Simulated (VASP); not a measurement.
Input of a VASP 6.6.1 run:

File INCAR:

```
PREC     = Accurate       # precision mode
ENCUT    = 520            # plane-wave cutoff, eV
EDIFF    = 1E-7           # SCF threshold, eV
ISMEAR   = 0              # smearing method
SIGMA    = 0.05           # smearing width, eV
LREAL    = False          # projectors in reciprocal space
LASPH    = True           # aspherical terms in the spheres
NELM     = 60             # most SCF steps
ALGO     = Normal         # electronic algorithm
ISIF     = 2              # what is computed and relaxed
LWAVE    = False          # write WAVECAR
LCHARG   = False          # write CHGCAR
GGA      = PE             # functional
NBANDS   = 11             # bands
```

KPOINTS

```
Automatic mesh
0
Gamma
  10 10 10
```

The input POSCAR:

```
Si
1.0
    0.0000000000      2.8666325898      2.4366377013
    2.8666325898      0.0000000000      2.4366377013
    2.8666325898      2.8666325898      0.0000000000
Si
2
Direct
    0.5000000000      0.5000000000      0.5000000000
    0.7500000000      0.7500000000      0.7500000000
```

Potentials or basis: VASP PAW PBE potentials, release 64 (Si).

Launch:

```console
$ cat potpaw_PBE.64/Si/POTCAR > POTCAR
$ mpirun -np 1 vasp_std > vasp.out
```

Task: What does it give for the band gap on the k mesh?

Result: Zero (band 4 reaches 6.50 eV, above the bottom of band 5 at 5.47 eV).

Task: What does it give for the pressure?

Result: 0.8 GPa.

Stress tensor (GPa, compression positive):
```
-2.66  0.00  0.00
 0.00 -2.66  0.00
 0.00  0.00  7.62
```

The PBE single point behind this (2 atoms in its input) took 25 s on one MPI rank of Intel Xeon Platinum 8488C (Sapphire Rapids). The host was shared, so the time is rough.
